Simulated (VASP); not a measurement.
# TcB2 (P6_3/mmc) in VASP: further runs

TcB2 is run at these levels: PBEsol+D4; tasks: single point, relaxation of cell and atoms.

Everything below comes from runs of VASP 6.6.1. Logs are shortened: lines on timing, memory, paths and dates and some standing lists are left out, and cuts for length are marked.

### 1 The cell of the first run

It takes space group P6_3/mmc (No. 194, hexagonal). Conventional cell: a = 2.863 Å, b = 2.863 Å, c = 7.385 Å, α = 90.00°, β = 90.00°, γ = 120.00°. Within 2.9 Å of Tc (site symmetry -6m2) lie 8 B at 2.20 to 2.22 Å and 6 Tc at 2.86 Å. Within 2.4 Å of B (site symmetry 3m) lie 3 B at 1.80 Å and 4 Tc at 2.20 to 2.22 Å.

### 2 Single point, PBEsol+D4

The input, INCAR:

```
SYSTEM = TcB2
ALGO     = Normal         ! electronic algorithm
EDIFF    = 1E-6           ! SCF threshold, eV
ENCUT    = 520            ! plane-wave cutoff, eV
GGA      = PS             ! functional
ISIF     = 2              ! what is computed and relaxed
ISMEAR   = -1             ! smearing method
IVDW     = 13             ! dispersion correction
LASPH    = .TRUE.         ! aspherical terms in the spheres
LCHARG   = .FALSE.        ! write CHGCAR
LREAL    = .FALSE.        ! projectors in reciprocal space
LWAVE    = .FALSE.        ! write WAVECAR
NBANDS   = 28             ! bands
NELM     = 60             ! most SCF steps
PREC     = Accurate       ! precision mode
SIGMA    = 0.1            ! smearing width, eV
```

The input, KPOINTS:

```
k-points
0
G
  10 10 4
  0 0 0
```

The input, POSCAR:

```
TcB2
1.0
    2.8626737858      0.0000000000      0.0000000000
   -1.4313368929      2.4791482212      0.0000000000
    0.0000000000      0.0000000000      7.3852318613
Tc B
2 4
Direct
    0.3333333333      0.6666666667      0.2500000000
    0.6666666667      0.3333333333      0.7500000000
    0.3333333333      0.6666666667      0.9514322997
    0.6666666667      0.3333333333      0.0485677003
    0.6666666667      0.3333333333      0.4514322997
    0.3333333333      0.6666666667      0.5485677003
```

Potentials or basis: VASP PAW PBE potentials, release 64 (Tc_pv, B).

Command:

```console
> cat potpaw_PBE.64/Tc_pv/POTCAR potpaw_PBE.64/B/POTCAR > POTCAR
> mpirun -np 1 vasp_std > vasp.out
```

OUTCAR:

```text
SYSTEM = TcB2
   EDIFF = 1E-6
   ENCUT = 520
   GGA = PS
   ISIF = 2
   ISMEAR = -1
   IVDW = 13
   LASPH = .TRUE.
   LREAL = .FALSE.
   NELM = 60
   PREC = Accurate

 ion  position               nearest neighbor table
   1  0.333  0.667  0.250-   3 2.20   6 2.20   4 2.22   5 2.22   4 2.22   5 2.22   5 2.22   4 2.22

   2  0.667  0.333  0.750-   4 2.20   5 2.20   3 2.22   6 2.22   3 2.22   6 2.22   3 2.22   6 2.22

   3  0.333  0.667  0.951-   4 1.80   4 1.80   4 1.80   1 2.20   2 2.22   2 2.22   2 2.22
   4  0.667  0.333  0.049-   3 1.80   3 1.80   3 1.80   2 2.20   1 2.22   1 2.22   1 2.22
   5  0.667  0.333  0.451-   6 1.80   6 1.80   6 1.80   2 2.20   1 2.22   1 2.22   1 2.22
   6  0.333  0.667  0.549-   5 1.80   5 1.80   5 1.80   1 2.20   2 2.22   2 2.22   2 2.22

  LATTYP: Found a hexagonal cell.
 ALAT       =     2.8626737858
 C/A-ratio  =     2.5798370383

  Lattice vectors:

 A1 = (   2.8626737858,   0.0000000000,   0.0000000000)
 A2 = (  -1.4313368929,   2.4791482212,   0.0000000000)
 A3 = (   0.0000000000,   0.0000000000,   7.3852318613)

Analysis of symmetry for initial positions (statically):
=====================================================================
 Subroutine PRICEL returns:
 Original cell was already a primitive cell.

 Routine SETGRP: Setting up the symmetry group for a
 hexagonal supercell.

 Subroutine GETGRP returns: Found 24 space group operations
 (whereof 12 operations were pure point group operations)
 out of a pool of 24 trial point group operations.

The static configuration has the point symmetry D_3d.
 The point group associated with its full space group is D_6h.

Analysis of symmetry for dynamics (positions and initial velocities):
=====================================================================
 Subroutine PRICEL returns:
 Original cell was already a primitive cell.

 Routine SETGRP: Setting up the symmetry group for a
 hexagonal supercell.

 Subroutine GETGRP returns: Found 24 space group operations
 (whereof 12 operations were pure point group operations)
 out of a pool of 24 trial point group operations.

The dynamic configuration has the point symmetry D_3d.
 The point group associated with its full space group is D_6h.

 Subroutine INISYM returns: Found 24 space group operations
 (whereof 12 operations are pure point group operations),
 and found     1 'primitive' translations

----------------------------------------------------------------------------------------

                                     Primitive cell

  volume of cell :      52.4129

  direct lattice vectors                    reciprocal lattice vectors
     2.862673786  0.000000000  0.000000000     0.349323770  0.201682173  0.000000000
    -1.431336893  2.479148221  0.000000000     0.000000000  0.403364346  0.000000000
     0.000000000  0.000000000  7.385231861     0.000000000  0.000000000  0.135405363

  length of vectors
     2.862673786  2.862673786  7.385231861     0.403364346  0.403364346  0.135405363

  position of ions in fractional coordinates (direct lattice)
     0.333333333  0.666666667  0.250000000
     0.666666667  0.333333333  0.750000000
     0.333333333  0.666666667  0.951432300
     0.666666667  0.333333333  0.048567700
     0.666666667  0.333333333  0.451432300
     0.333333333  0.666666667  0.548567700

  ion indices of the primitive-cell ions
   primitive index   ion index
                 1           1
                 2           2
                 3           3
                 4           4
                 5           5
                 6           6

----------------------------------------------------------------------------------------

 KPOINTS: k-points

Automatic generation of k-mesh.
 Grid dimensions read from file:
 generate k-points for:   10   10    4

 Generating k-lattice:

  Cartesian coordinates                     Fractional coordinates (reciprocal lattice)
     0.034932377  0.020168217  0.000000000     0.100000000  0.000000000  0.000000000
     0.000000000  0.040336435  0.000000000     0.000000000  0.100000000  0.000000000
     0.000000000  0.000000000  0.033851341     0.000000000  0.000000000  0.250000000

  Length of vectors
     0.040336435  0.040336435  0.033851341

  Shift w.r.t. Gamma in fractional coordinates (k-lattice)
     0.000000000  0.000000000  0.000000000

 Subroutine IBZKPT returns following result:
 ===========================================

 Found     42 irreducible k-points:

 Following reciprocal coordinates:
            Coordinates               Weight
  0.000000  0.000000  0.000000      1.000000
  0.100000  0.000000  0.000000      6.000000
  0.200000  0.000000  0.000000      6.000000
  0.300000  0.000000  0.000000      6.000000
  0.400000  0.000000  0.000000      6.000000
  0.500000  0.000000  0.000000      3.000000
[... 16 lines left out ...]
  0.300000  0.100000  0.250000     24.000000
  0.400000  0.100000  0.250000     24.000000
 [... further k-points ...]
   k-points           NKPTS =     42   k-points in BZ     NKDIM =     42   number of bands    NBANDS=     28
   number of dos      NEDOS =    301   number of ions     NIONS =      6
   total plane-waves  NPLWV =  32256
   dimension x,y,z NGX =    24 NGY =   24 NGZ =   56
   dimension x,y,z NGXF=    48 NGYF=   48 NGZF=  112
   ions per type =               2   4
   NGX,Y,Z   is equivalent  to a cutoff of  13.94, 13.94, 12.61 a.u.
   NGXF,Y,Z  is equivalent  to a cutoff of  27.88, 27.88, 25.21 a.u.
 SYSTEM =  TcB2
   PREC   = accura    normal or accurate (medium, high low for compatibility)
   ISTART =      0    job   : 0-new  1-cont  2-samecut
   ICHARG =      2    charge: 1-file 2-atom 10-const
   ISPIN  =      1    spin polarized calculation?
   LNONCOLLINEAR =      F non collinear calculations
   LSORBIT =      F    spin-orbit coupling
   LASPH  =      T    aspherical Exc in radial PAW
   ENCUT  =  520.0 eV  38.22 Ry    6.18 a.u.   5.32  5.32 13.73*2*pi/ulx,y,z
   NELM   =     60;   NELMIN=  2; NELMDL= -5     # of ELM steps
   EDIFF  = 0.1E-05   stopping-criterion for ELM
   LREAL  =      F    real-space projection
[... 7 lines left out ...]
   TEBEG  =    0.0;   TEEND  =   0.0 temperature during run
   PSTRESS=    0.0 pullay stress
   NELECT =      38.0000    total number of electrons
   NUPDOWN=      -1.0000    fix difference up-down
   EMIN   =  10.00;   EMAX   =-10.00  energy-range for DOS
   EFERMI =   0.00;   METHOD = LEGACY
   ISMEAR =    -1;   SIGMA  =   0.10  broadening in eV -4-tet -1-fermi 0-gaus
   EFERMI_NEDOS =   21; number of points for ismear=-14 and -15
   IALGO  =     38    algorithm
   IMIX   =      4    mixing-type and parameters
     AMIX     =   0.40;   BMIX     =  1.00
     AMIX_MAG =   1.60;   BMIX_MAG =  1.00
  volume/ion in A,a.u.               =       8.74        58.95
  Fermi-wavevector in a.u.,A,eV,Ry     =   1.470697  2.779214 29.428716  2.162950
  Thomas-Fermi vector in A             =   2.585922
   LORBIT       =      0    0 simple, 1 ext, 2 COOP (PROOUT), +10 PAW based schemes
   GGA     = PS    functional components
   LHFCALC =     F    Hartree Fock is set to
   AEXX    =    0.0000 exact exchange contribution
   IVDW    =    13    specifies the selected vdW correction
   LEPSILON=     F    determine dielectric tensor
   LRPA    =     F    only Hartree local field effects (RPA)
 non-spin polarized calculation
  energy-cutoff  :      520.00
  volume of cell :       52.41
 maximum number of plane-waves:      1431
 NGX is ok and might be reduce to    24
   NGX = 11   NGY = 11   NGZ = 27

 number of electron      38.0000001 magnetization

 Free energy of the ion-electron system (eV)
  ---------------------------------------------------
  ext. energy  EPLUGINS =         0.00000000
  ---------------------------------------------------
  free energy    TOTEN  =       -53.61135286 eV

  energy without entropy =      -53.56187870  energy(sigma->0) =      -53.58661578

 E-fermi :  10.5026     XC(G=0): -13.4037

 val. band max:       10.4524818190   @ k =   0.3000   0.1000   0.2500
 cond. band min:      10.5061825638   @ k =   0.0000   0.0000   0.0000
 fundamental gap:      0.0537007448
 Fermi energy:        10.5025856438

 k-point     1 :       0.0000    0.0000    0.0000
  band No.  band energies     occupation
      1     -28.6308      2.00000
      2     -28.5949      2.00000
      3     -28.0680      2.00000
      4     -28.0680      2.00000
      5     -28.0656      2.00000
      6     -28.0656      2.00000
[... 20 lines left out ...]
     27      17.7453      0.00000
     28      17.7453      0.00000

 k-point     2 :       0.1000    0.0000    0.0000
  band No.  band energies     occupation
      1     -28.6193      2.00000
      2     -28.5851      2.00000
      3     -28.1328      2.00000
      4     -28.1306      2.00000
      5     -28.0830      2.00000
      6     -28.0805      2.00000
[... 20 lines left out ...]
     27      17.6964      0.00000
     28      18.3815      0.00000

 k-point     3 :       0.2000    0.0000    0.0000
  band No.  band energies     occupation
      1     -28.5890      2.00000
      2     -28.5596      2.00000
      3     -28.3003      2.00000
      4     -28.2981      2.00000
      5     -28.1223      2.00000
      6     -28.1192      2.00000
[... 20 lines left out ...]
     27      17.5441      0.00000
     28      19.9566      0.00000

 k-point     4 :       0.3000    0.0000    0.0000
  band No.  band energies     occupation
      1     -28.5509      2.00000
      2     -28.5285      2.00000
      3     -28.5029      2.00000
      4     -28.5002      2.00000
      5     -28.1704      2.00000
      6     -28.1668      2.00000
[... 578 lines left out ...]
     27      18.6209      0.00000
     28      19.9393      0.00000

 k-point    23 :       0.3000    0.1000    0.2500
  band No.  band energies     occupation
      1     -28.5867      2.00000
      2     -28.5848      2.00000
      3     -28.5262      2.00000
      4     -28.5139      2.00000
      5     -28.2249      2.00000
      6     -28.2223      2.00000
[... 20 lines left out ...]
     27      19.2022      0.00000
     28      19.9244      0.00000

 k-point    24 :       0.4000    0.1000    0.2500
  band No.  band energies     occupation
      1     -28.6897      2.00000
      2     -28.6873      2.00000
      3     -28.5043      2.00000
      4     -28.4969      2.00000
      5     -28.2590      2.00000
      6     -28.2561      2.00000
[... 20 lines left out ...]
     27      19.0302      0.00000
     28      19.8254      0.00000

 [... further k-points ...]

------------------------ aborting loop because EDIFF is reached ----------------------------------------

  DFT-D4 for vdW energy calculation

  Edisp (eV):   -1.47419

  FORCE on cell =-STRESS in cart. coord.  units (eV):
  Direction    XX          YY          ZZ          XY          YZ          ZX
  --------------------------------------------------------------------------------------
  -------------------------------------------------------------------------------------
  Total      -0.05613    -0.05613    -0.11747     0.00000     0.00000     0.00000
  in kB      -1.71582    -1.71582    -3.59081     0.00000     0.00000     0.00000
  external pressure =       -2.34 kB  Pullay stress =        0.00 kB

 VOLUME and BASIS-vectors are now :
 -----------------------------------------------------------------------------
  energy-cutoff  :      520.00
  volume of cell :       52.41
      direct lattice vectors                 reciprocal lattice vectors
     2.862673786  0.000000000  0.000000000     0.349323770  0.201682173  0.000000000
    -1.431336893  2.479148221  0.000000000     0.000000000  0.403364346  0.000000000
     0.000000000  0.000000000  7.385231861     0.000000000  0.000000000  0.135405363

 POSITION                                       TOTAL-FORCE (eV/Angst)
 -----------------------------------------------------------------------------------
     -0.00000      1.65277      1.84631         0.000000     -0.000000      0.000000
      1.43134      0.82638      5.53892         0.000000     -0.000000      0.000000
     -0.00000      1.65277      7.02655        -0.000000     -0.000000     -0.008326
      1.43134      0.82638      0.35868         0.000000      0.000000      0.008326
      1.43134      0.82638      3.33393         0.000000      0.000000     -0.008326
     -0.00000      1.65277      4.05130        -0.000000     -0.000000      0.008326
 -----------------------------------------------------------------------------------
    total drift:                                0.000000     -0.000000      0.000000

  FREE ENERGIE OF THE ION-ELECTRON SYSTEM (eV)
  ---------------------------------------------------
  free  energy   TOTEN  =       -55.0855438891 eV

  energy  without entropy=      -55.0360697340  energy(sigma->0) =      -55.06080681
```

It took 47 s on 1 thread of Intel Xeon Platinum 8488C (Sapphire Rapids), shared host; peak memory 0.2 GiB.

Results:

| Property | Result |
| --- | --- |
| Free energy | -55.0855 eV |
| Pressure | -0.2 GPa |
| Largest force | 0.008 eV/Å |
| Band gap on the k mesh | zero (band 19 reaches 12.20 eV, above the bottom of band 20 at 9.47 eV) |
| Dispersion energy per atom | -0.246 eV |

Forces on the atoms (eV/Å):
```
Tc   0.000  0.000  0.000
Tc   0.000  0.000  0.000
B    0.000  0.000 -0.008
B    0.000  0.000  0.008
B    0.000  0.000 -0.008
B    0.000  0.000  0.008
```

Stress tensor (GPa, compression positive):
```
-0.17  0.00  0.00
 0.00 -0.17  0.00
 0.00  0.00 -0.36
```

Levels at points of the mesh, in eV from the Fermi level:
```
           k point  band 15  band 16  band 17  band 18  band 19  band 20  band 21  band 22  band 23  band 24
(0.00, 0.00, 0.00)    -2.11    -2.11    -1.90    -1.90     0.00     0.00     2.73     2.73     4.51     4.91
(0.50, 0.00, 0.00)    -2.44    -2.31    -1.37    -1.13    -1.00     2.06     2.22     3.38     3.67     4.76
(0.00, 0.00, 0.50)    -2.38    -2.38    -0.93    -0.93    -0.93    -0.93     3.84     3.84     3.84     3.84
(0.50, 0.00, 0.50)    -3.37    -3.37    -0.72    -0.72     1.70     1.70     2.57     2.57     3.26     3.26
```

Caveat: the PAW data sets were made with another functional, which shifts forces and pressure a little; pairwise dispersion overbinds metals, which lowers pressure and volume.

[end of part 1 of 3]
